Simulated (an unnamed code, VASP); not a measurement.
# Cross-check of BaCuTeS between VASP and the unnamed code, part 2 of 2

Aim: how closely do two programs agree when they are given the same cell, functional and k mesh? The cell is invented: As first built, before any earlier steps moved the atoms: it takes the BaCuS2 structure with some of its atoms replaced by other elements, volume scaled by an estimate. It may not be a known or stable phase. The cell comes out of the VASP series on this material, whose earlier steps may have relaxed, scaled or displaced it; both programs get it as it stands.

VASP 6.6.1 and the unnamed code.

So far: Set-up; VASP: single point, PBEsol.

## 3. The unnamed code: single point, PBEsol

Level of this step: the unnamed code beside VASP: Kohn-Sham DFT, plane waves, PBEsol (unnamed code).

The unnamed code runs on its default PAW (the set named soft_2) files.

The same cell, functional, mesh and smearing now go to the unnamed code, which takes its cutoff from its data sets.

input.yaml

```yaml
crystal:
  lattice:
    - [-1.9169425143, 2.1806162538, 6.0661496918]
    - [1.9169425143, -2.1806162538, 6.0661496918]
    - [1.9169425143, 2.1806162538, -6.0661496918]
  atoms:
    - { symbol: Ba, position: [0.9721106841, 0.9721106841, 0.0] }
    - { symbol: Te, position: [0.6528365667, 0.6528365667, 0.0] }
    - { symbol: Cu, position: [0.2617353442, 0.7617353442, 0.5] }
    - { symbol: S, position: [0.363317405, 0.363317405, 0.0] }
hamiltonian:
  xc: pbesol
  pseudopotentials: { kind: paw }
kpoints:
  mp_grid: { grid: [10, 10, 10] }
scf:
  occupations: { method: tetrahedron }
output:
  forces: true
  stress: true
```

On the command line:

```bash
$ dft run input.yaml --threads 2 --pin off --max-ram 4608MiB --backend cpu --events-out ev --progress --plain --runs-dir out
```

Numbers of over 12 decimals in the logs are rounded to 6 here.

The program printed:

```text
Warning: output.forces, output.stress, relax.cell or npt_langevin: where a Kohn–Sham band that disperses or a degenerate level is filled in part under the method tetrahedron, the forces or the stress that this run publishes need not agree with its energy (scf.occupations.method in the input reference, under Limitations); prefer a smearing scheme for the forces or the stress
basis.fft_grid_basis auto: the FFT boxes are laid along the combinations [[1, 0, 1], [0, 1, 1], [0, 0, 1]] of the cell's own vectors, 4.361, 3.834 and 6.725 Å long. The dense box has 30×27×45 points. Along the cell's own vectors, as sized, it would have 45×45×45, 2.50 times as many. Of the 4 symmetry operations that the crystal satisfies within crystal.symmetry.tolerance (time reversal apart; of a slab, those that ke [...]
Engine: dft, aarch64-unknown-linux-gnu
Pseudopotentials: kind: paw
Pseudopotential: Ba, paw, valence charge 10, recommended cutoff 420 eV (normal), Ba.paw
Pseudopotential: Te, paw, valence charge 16, recommended cutoff 420 eV (normal), Te.paw
Pseudopotential: Cu, paw, valence charge 19, recommended cutoff 420 eV (normal), Cu.paw
Pseudopotential: S, paw, valence charge 6, recommended cutoff 420 eV (normal), S.paw
Functional definition: PBEsol
  exchange = pbesol_x
  correlation = pbesol_c
Crystal: 4 atoms, lattice volume = 101.429 Å³
Basis set: ecut = 420 eV, 2001 PW (Γ), FFT grids on a1+a3, a2+a3, a3, exchange–correlation on 60×54×90 points (8 copies of the dense FFT grid, shifted against one another)
Bands: 31, of which v1, the nominal top of the filled ones, is band 26 counted from 1 (25 counted from 0)
Symmetry: 4 space group operations
Space group: Imm2 (ITA 44), of the structure as read, at distance tolerance 4.7e-5 Å
k-points: 171 of 1000 (time reversal used)
Non-local potential: Ba, projectors of the file, l = 0: 3, l = 1: 2, l = 2: 2, l = 3: 2
Non-local potential: Te, projectors of the file, l = 0: 2, l = 1: 2, l = 2: 2, l = 3: 2
Non-local potential: Cu, projectors of the file, l = 0: 3, l = 1: 2, l = 2: 3, l = 3: 1
Non-local potential: S, projectors of the file, l = 0: 2, l = 1: 2, l = 2: 2
PAW form: soft (Blöchl's): semilocal exchange-correlation on the pseudo side does not see the compensation charge
PAW frozen core: Ba, regenerated for the run's functional, and the local potential with it (the file was generated under x = pbe(κ = 0.804, μ = 0.219515), c = pbe(β = 0.066725))
PAW frozen core: Te, regenerated for the run's functional, and the local potential with it (the file was generated under x = pbe(κ = 0.804, μ = 0.219515), c = pbe(β = 0.066725))
PAW frozen core: Cu, regenerated for the run's functional, and the local potential with it (the file was generated under x = pbe(κ = 0.804, μ = 0.219515), c = pbe(β = 0.066725))
PAW frozen core: S, regenerated for the run's functional, and the local potential with it (the file was generated under x = pbe(κ = 0.804, μ = 0.219515), c = pbe(β = 0.066725))
PAW one-centre angular grid: Ba, 194 points (default); XC on 64 Gauss nodes
PAW one-centre angular grid: Te, 590 points (default); XC on 64 Gauss nodes
PAW one-centre angular grid: Cu, 590 points (default); XC on 64 Gauss nodes
PAW one-centre angular grid: S, 110 points (default); XC on 64 Gauss nodes
Initial density: superposition of atomic densities (neutral atoms: chi_scale 0, normalization atom), corrected by the library's trained network
Initial wavefunctions: pseudopotential atomic-orbital guess
Functional: x = pbesol(κ = 0.804, μ = 0.123457), c = pbesol(β = 0.046)
SCF iter   1: F=—  HF=-20241.771683 eV  |F-HF|=—  |Δ(HF+E_count)|=         —  Δρ=1.03e-2  dr2=9.21e-2  ethr=1.77e-3  ⟨swp⟩=8.8  Hψ=29504  notcnv=0
preconditioner: auto → Kerker (q_TF=auto, 2.433 Å⁻¹)  [metal: no gap  n_scr=32 (ndim 8)  ℏωp=20.5 eV  f_vac=0.003]
SCF iter   2: F=—  HF=-20241.769401 eV  |F-HF|=—  |Δ(HF+E_count)|=   2.28e-3  Δρ=1.01e-2  dr2=7.47e-2  ethr=1.81e-4  ⟨swp⟩=2.6  Hψ=11832  notcnv=0  defer=202
SCF iter   3: F=—  HF=-20241.755646 eV  |F-HF|=—  |Δ(HF+E_count)|=   1.38e-2  Δρ=3.06e-3  dr2=1.27e-2  ethr=1.47e-4  ⟨swp⟩=2.0  Hψ=7993  notcnv=0  defer=202
SCF iter   4: F=—  HF=-20241.753222 eV  |F-HF|=—  |Δ(HF+E_count)|=   2.42e-3  Δρ=6.86e-4  dr2=1.00e-3  ethr=2.49e-5  ⟨swp⟩=3.0  Hψ=10324  notcnv=0  defer=202
SCF iter   5: F=—  HF=-20241.753083 eV  |F-HF|=—  |Δ(HF+E_count)|=   1.38e-4  Δρ=2.33e-4  dr2=1.86e-4  ethr=1.96e-6  ⟨swp⟩=3.5  Hψ=9214  notcnv=0  defer=202
SCF iter   6: F=—  HF=-20241.753046 eV  |F-HF|=—  |Δ(HF+E_count)|=   3.72e-5  Δρ=9.50e-5  dr2=1.52e-5  ethr=3.65e-7  ⟨swp⟩=3.1  Hψ=9259  notcnv=0  defer=202
SCF iter   7: F=—  HF=-20241.753054 eV  |F-HF|=—  |Δ(HF+E_count)|=   7.71e-6  Δρ=1.10e-4  dr2=1.01e-5  ethr=2.98e-8  ⟨swp⟩=3.0  Hψ=10144  notcnv=0  defer=202
SCF iter   8: F=—  HF=-20241.753054 eV  |F-HF|=—  |Δ(HF+E_count)|=   3.10e-7  Δρ=2.14e-5  dr2=5.09e-7  ethr=1.99e-8  ⟨swp⟩=2.4  Hψ=7218  notcnv=0  defer=202
SCF iter   9: F=—  HF=-20241.753053 eV  |F-HF|=—  |Δ(HF+E_count)|=   7.30e-8  Δρ=1.16e-5  dr2=1.38e-7  ethr=1.96e-10  ⟨swp⟩=9.1  Hψ=27334  notcnv=0
SCF iter  10: F=-20241.753053 eV  HF=-20241.753053 eV  |F-HF|=7.96e-9  |Δ(HF+E_count)|=   3.41e-8  Δρ=2.34e-6  dr2=1.33e-8  ethr=1.96e-10  ⟨swp⟩=4.0  Hψ=19080  notcnv=0
SCF 1 converged in 10 iterations: F = -20241.753053 eV  dr2 = 1.33e-8
  greatest PAW one-centre occupation: 1.000 electrons in one spin orbital (limit 2), on the Cu atom at site 2 (counted from 0), in its partial waves of l = 0
SCF converged after 10 iterations
Stability not checked: this state was not tested for a lower state beside it, because cold or Methfessel-Paxton smearing, or corrected tetrahedra, fill the levels in a way that the test cannot read (fill_not_monotonic; see scf.lower_state_search)
Free energy (F): -20241.753053 eV
Harris-Foulkes:  -20241.753053 eV  (|F-HF|=7.96e-9)
Internal energy: -20241.753032 eV  (E = F + TS)
E sigma→0 (E₀):  -20241.753053 eV
Entropy (-TS):   -0.000022 eV (-0.005 meV/atom)
Fermi energy:    9.414364 eV
--- Per-component energies (eV) ---
  E_band       = -751.888206
  E_kinetic    = 757.975328
  E_local      = -7941.990610  (includes V_loc(G=0)·N_el)
  E_nonlocal   = 173.697248
  E_hartree    = 3789.406927
  E_xc         = -476.405873
  E_vxc        = -443.988609  (∫ρ·V_xc dr)
  E_paw        = -11938.363674  (= ΣΔE_a)
  E_vpaw       = -876.390144  (= ΣTr[D̂ρ^β])
  E_aug_tail   = 0.000059  (compensation charges beyond the density's cutoff)
  E_ewald      = -4606.866836
  E_core_change = 0.794400  (= ΣΔE_core)
  E_smearing   = -0.000022  (= −TS)
  E_closure    = 0.000000  (closes the sum)
  Σ components = -20241.753053   (vs F -20241.753053, Δ=0.00e0)
--- Forces (eV/Å), atoms counted from 1 ---
  atom   1  Ba     0.00000000    -0.00000000    -0.09708174
  atom   2  Te     0.00000000    -0.00000000     0.02499374
  atom   3  Cu     0.00000000     0.00000000     0.02755019
  atom   4  S     -0.00000000     0.00000000     0.04462883
  max |Σ_I F_I| component: 9.10e-5 eV/Å
--- Stress (GPa, compression-positive) ---
       -1.114158      -0.000000      -0.000000
       -0.000000      -0.536980       0.000000
       -0.000000       0.000000      -0.178187
  P = ⅓ Tr σ = -0.6098 GPa (-6.098 kbar)
--- Band table (eV; the first three rows and the last of 171) ---
  k-point 0: bands = [... 22 lower, 8.3747, 9.3328, 10.0866, 10.2503, 10.3824, 12.0837, 13.5270, 13.7973, ... 1 higher]
  k-point 1: bands = [... 22 lower, 8.1385, 8.9211, 9.4883, 10.1580, 11.0453, 12.5950, 13.7226, 13.9880, ... 1 higher]
  k-point 2: bands = [... 22 lower, 7.7298, 8.4867, 8.7650, 9.9260, 12.2417, 12.8068, 13.5520, 14.2535, ... 1 higher]
  k-point 170: bands = [... 22 lower, 8.4347, 8.4537, 9.3241, 10.1742, 10.4215, 11.4148, 13.8542, 14.1231, ... 1 higher]
```

Elapsed: 36 s, on 2 threads of Arm Neoverse V2, shared host; peak memory 0.66 GiB.

In the SCF lines HF is the Harris–Foulkes energy and dr2 the Hartree energy of the density residual, in eV; the loop may stop once dr2 is under the threshold and the program's other checks hold. Hψ counts applications of the Hamiltonian.

The run ends at a pressure of -0.61 GPa, with forces up to 0.097 eV/Å.

## 4. Side by side

Known differences besides the PAW data sets themselves: the data sets hold 51 valence electrons in the unnamed code (default PAW (the set named soft_2) files) and 33 in VASP; the cutoff is 420 eV in the unnamed code and 400 eV in VASP; the unnamed code makes its cores anew for this functional, VASP keeps those of its PBE data sets; VASP leaves aspherical gradient terms in its spheres out (LASPH is not set), the unnamed code keeps them. Total energies have different zeros and are not compared.

The two programs side by side:

| quantity | unnamed code | VASP | difference |
| --- | --- | --- | --- |
| pressure (GPa) | -0.61 | -0.17 | -0.44 |

At this near-relaxed geometry the largest component of a force difference is 46 meV/Å.

## 5. What moves the difference

The difference is large enough to ask for its cause, so further runs change the set-up of one program at a time, as the table lists.

```
                                                           run  r.m.s. force difference (meV/Å)
                                                      as above                               18
cores kept as stored, as VASP does, whose cores stay as stored                               18
                     unnamed's larger PAW set (cutoff 1050 eV)                               19
```

Wall times of the further runs, in the table's order: the unnamed code 36 s and the unnamed code 2.5 min, on 2 threads of Arm Neoverse V2, shared host.

## 6. Results

```yaml
r_m_s_force_difference_single_point_pbesol: 18 meV/Å
```

In words: The r.m.s. force difference is 18 meV/Å (single point, PBEsol), beyond the 12 meV/Å picked in this series as the mark of a large difference. For single point, PBEsol: no further run halves the r.m.s. force difference; only the unnamed code's side was varied. 2 further runs on this material are not shown. Differences of this kind measure data sets and numerical settings, not the functional's error against experiment.

[Lines on the potential files, build, host, timing and source positions are cut from VASP's logs without a mark.]

[Logs are printed without paths, hosts, clocks, repeated set-up lines and the standing remarks that a program may print on its own settings, such as how far it seeks lower states.]

[Hosts, paths, dates, database ids (printed as entryN), source tags and the programs' standing remarks are cut or masked in the printed files.]
